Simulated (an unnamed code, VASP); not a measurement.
# BaF2 (Frankdicksonite) in two plane-wave programs, part 2 of 2

Aim: how closely do two programs agree when they are given the same cell, functional and k mesh?  The cell comes out of the VASP series on this material, whose earlier steps may have relaxed, scaled or displaced it; both programs get it as it stands.

VASP 6.6.1 and the unnamed code.

So far. Step 4 (Comparison): A further unnamed-code single point at VASP's end cell gives -1.30 GPa where VASP has -0.03 GPa.

## (5) the unnamed code: relaxation of cell and atoms, HSE06

Level of this step: the unnamed code beside VASP: Kohn-Sham DFT, plane waves, HSE06 (unnamed code).

The relaxed volume is the usual yardstick between codes: its relative difference is about their pressure difference at one cell divided by the bulk modulus. The cell compared in this pair holds 61.37 Å³, against 57.80 Å³ for the pair before.

Contents of input.yaml:

```yaml
crystal:
  lattice:
    - [0.0, 3.1307455606, 3.1307455606]
    - [3.1307455606, 0.0, 3.1307455606]
    - [3.1307455606, 3.1307455606, 0.0]
  atoms:
    - { symbol: Ba, position: [0.0, 0.0, 0.0] }
    - { symbol: F, position: [0.75, 0.75, 0.75] }
    - { symbol: F, position: [0.25, 0.25, 0.25] }
hamiltonian:
  xc: { exchange: pbe, correlation: pbe, exx: { coeff: 0.25, omega: 0.2 } }
  pseudopotentials: { kind: paw }
kpoints:
  mp_grid: { grid: [4, 4, 4] }
scf:
  occupations: { method: gaussian, width: 0.03 }
relax:
  f_tol: 0.01
  max_steps: 60
  cell: { stress_tol: 0.05 }
output:
  forces: true
  stress: true
```

Launch:

```bash
$ dft run input.yaml --threads 4 --pin off --max-ram 9216MiB --backend cpu --events-out ev --progress --plain --runs-dir out
```

Numbers of over 12 decimals in the logs are rounded to 6 here.

Log:

```text
[...]
Crystal: 3 atoms, lattice volume = 61.372 Å³
Basis set: ecut = 420 eV, 1243 PW (Γ), exchange–correlation on 60×60×60 points (8 copies of the dense FFT grid, shifted against one another)
Bands: 16, of which v1, the nominal top of the filled ones, is band 12 counted from 1 (11 counted from 0)
Symmetry: 48 space group operations
[...]
k-points: 8 of 64
[...]
guard bands above this table: 2 of the run's 16 bands. The solve was not asked for them (output.publish_guard_bands: true or output.eigenvalues: true publishes all)
--- Relaxed structure (5 steps of the walk, 4 accepted, 2 SCFs on fresh bases) ---
[...]
cell:  # Å, volume = 59.8025 Å³
    - [0, 3.103820, 3.103820]
    - [3.103820, 0, 3.103820]
    - [3.103820, 3.103820, 0]
  atoms:
    - { symbol: Ba, position: [0, 0, 0] }
    - { symbol: F, position: [0.750000, 0.750000, 0.750000] }
    - { symbol: F, position: [0.25, 0.25, 0.25] }
[key lines of the parts left out:]
Free energy (F): -7576.963258 eV
Fermi energy:    5.920200 eV
P = ⅓ Tr σ = -0.0056 GPa (-0.056 kbar)
```

Run time: 32 s. Hardware: 4 threads of Arm Neoverse V1, shared host; peak memory 0.79 GiB.

## (6) VASP: relaxation of cell and atoms, HSE06

The same cell, functional, mesh and smearing now go to VASP, with its own data sets and cutoff.

Contents of INCAR:

```
SYSTEM = BaF2
PREC = Accurate
ENCUT = 520
EDIFF = 1E-06
NELM = 100
ISMEAR = 0
SIGMA = 0.03
LREAL = .FALSE.
ALGO = Normal
LHFCALC = .TRUE.
AEXX = 0.25
GGA = PE
HFSCREEN = 0.2
LASPH = .TRUE.
NBANDS = 18
PRECFOCK = Fast
LORBIT = 11
LWAVE = .FALSE.
LCHARG = .FALSE.
KPAR = 4
IBRION = 2
NSW = 50
ISIF = 3
EDIFFG = -0.006
```

Contents of POSCAR:

```
BaF2
1.0
    0.0000000000      3.1307455606      3.1307455606
    3.1307455606      0.0000000000      3.1307455606
    3.1307455606      3.1307455606      0.0000000000
Ba F
1 2
Direct
    0.0000000000      0.0000000000      0.0000000000
    0.7500000000      0.7500000000      0.7500000000
    0.2500000000      0.2500000000      0.2500000000
```

Contents of KPOINTS:

```
Automatic mesh
0
Gamma
4 4 4
0 0 0
```

The projector-augmented-wave data sets are Ba_sv and F (PBE family, release 64).

Launch:

```bash
$ mpirun -np 4 vasp_std
```

Log:

```text
[banner, memory and clock lines left out]
running    4 mpi-ranks, on    1 nodes
[...]
LDA part: xc-table for (Slater+PW92), standard interpolation
 found WAVECAR, reading the header
 POSCAR, INCAR and KPOINTS ok, starting setup
[...]
reading WAVECAR
 the WAVECAR file was read successfully
 initial charge from wavefunction
 entering main loop
       N       E                     dE             d eps       ncg     rms          rms(c)
DAV:   1    -0.204519101089E+02   -0.20452E+02   -0.80351E-01   348   0.671E+00    0.137E+00
DAV:   2    -0.204078248333E+02    0.44085E-01   -0.12480E-01   300   0.299E+00    0.420E-01
DAV:   3    -0.204081331282E+02   -0.30829E-03   -0.37621E-02   326   0.138E+00    0.347E-01
DAV:   4    -0.204080851970E+02    0.47931E-04   -0.13902E-03   384   0.312E-01    0.193E-01
DAV:   5    -0.204078151061E+02    0.27009E-03   -0.82295E-04   296   0.249E-01    0.790E-02
DAV:   6    -0.204077892274E+02    0.25879E-04   -0.54038E-05   296   0.773E-02    0.440E-02
DAV:   7    -0.204077734173E+02    0.15810E-04   -0.17991E-05   322   0.380E-02    0.284E-02
DAV:   8    -0.204077723239E+02    0.10934E-05   -0.72338E-06   298   0.252E-02    0.183E-02
DAV:   9    -0.204077731204E+02   -0.79646E-06   -0.17021E-06   244   0.149E-02
   1 F= -.20407773E+02 E0= -.20407773E+02  d E =-.204078E+02
[...]
N       E                     dE             d eps       ncg     rms          rms(c)
DAV:   1    -0.204258150737E+02   -0.18043E-01   -0.43110E-01   292   0.574E+00    0.106E+00
DAV:   2    -0.204101377043E+02    0.15677E-01   -0.29770E-02   300   0.135E+00    0.342E-01
DAV:   3    -0.204091634917E+02    0.97421E-03   -0.11642E-02   292   0.785E-01    0.116E-01
DAV:   4    -0.204087787111E+02    0.38478E-03   -0.10267E-03   406   0.233E-01    0.529E-02
[...]
DAV:   9    -0.204087361762E+02   -0.24429E-05   -0.43100E-07   176   0.542E-03    0.451E-03
DAV:  10    -0.204087374286E+02   -0.12524E-05   -0.29437E-07   158   0.427E-03    0.296E-03
DAV:  11    -0.204087381005E+02   -0.67196E-06   -0.12764E-07   150   0.255E-03
   2 F= -.20408738E+02 E0= -.20408738E+02  d E =-.964980E-03
 trial-energy change:   -0.000965  1 .order   -0.000983   -0.002131    0.000165
 step:   0.9249(harm=  0.9282)  dis= 0.00000  next Energy=   -20.408744 (dE=-0.971E-03)
 reached required accuracy - stopping structural energy minimisation
```

Parts of OUTCAR (step 6):

```text
  Total        0.0162509      0.0162509      0.0162509      0.0000000     -0.0000000      0.0000000
  in kB        0.4285740      0.4285740      0.4285740      0.0000000     -0.0000000      0.0000000
  external PRESSURE =       0.4285740 kB  Pullay stress =       0.0000000 kB

 POSITION                                       TOTAL-FORCE (eV/Angst)
 -----------------------------------------------------------------------------------
      3.12016      0.00000      3.12016         0.000000     -0.000000      0.000000
      4.68025      4.68025      4.68025        -0.000000     -0.000000     -0.000000
      1.56008      1.56008      1.56008         0.000000      0.000000     -0.000000
 -----------------------------------------------------------------------------------
    total drift:                               -0.000000     -0.000000     -0.000000

  FREE ENERGIE OF THE ION-ELECTRON SYSTEM (eV)
  ---------------------------------------------------
  free  energy   TOTEN  =       -20.4087381005 eV

  energy  without entropy=      -20.4087381005  energy(sigma->0) =      -20.40873810

[... 1 part as in an earlier step ...]

[... 3 further parts left out ...]
[key lines of the parts left out:]
E-fermi :  -3.4630
```

The k-mesh is coarse for exact exchange; levels may shift by about 0.1 eV on a finer one.

## (7) Side by side

What differs besides the data sets and the points named for the pairs above, as far as they apply: exact exchange at q = 0 is treated differently, which shows on coarse meshes; VASP keeps PBE cores, the unnamed code makes them for the functional; VASP takes a coarser grid for exact exchange (PRECFOCK = Fast). Total energies have different zeros and are not compared.

The two programs side by side:

| quantity | unnamed code | VASP | difference |
| --- | --- | --- | --- |
| volume (Å³) | 59.80 | 60.75 | -1.56 % |
| edge a after relaxation, in the typed setting (Å) | 4.389 | 4.413 | -0.52 % |

The walks stopped with -0.01 GPa left in the unnamed code and 0.04 GPa in VASP; each walk ends within a tolerance, so the volume difference is uncertain by about these residues over the bulk modulus, most in soft cells.

A further unnamed-code single point at VASP's end cell gives -0.88 GPa where VASP has 0.04 GPa.

## (8) Outcome

```
difference in volume (relaxation of cell and atoms, PBEsol with D3(BJ)) : -2.1 %
difference in volume (relaxation of cell and atoms, HSE06)              : -1.6 %
```

In words: The difference in volume is -2.1 % (relaxation of cell and atoms, PBEsol with D3(BJ)), beyond the 1.2 % picked in this series as the mark of a large difference, as far as the stopping tolerances let one tell. A pressure difference of -1.28 GPa at VASP's end cell goes with -2.1 % of volume. A pressure difference of -0.92 GPa at VASP's end cell goes with -1.6 % of volume. Differences of this kind measure data sets and numerical settings, not the functional's error against experiment.

[Lines on the potential files, build, host, timing and source positions are cut from VASP's logs without a mark.]

[Logs are printed without paths, hosts, clocks, repeated set-up lines and the standing remarks that a program may print on its own settings, such as how far it seeks lower states.]

[Hosts, paths, dates, database ids (printed as entryN), source tags and the programs' standing remarks are cut or masked in the printed files.]
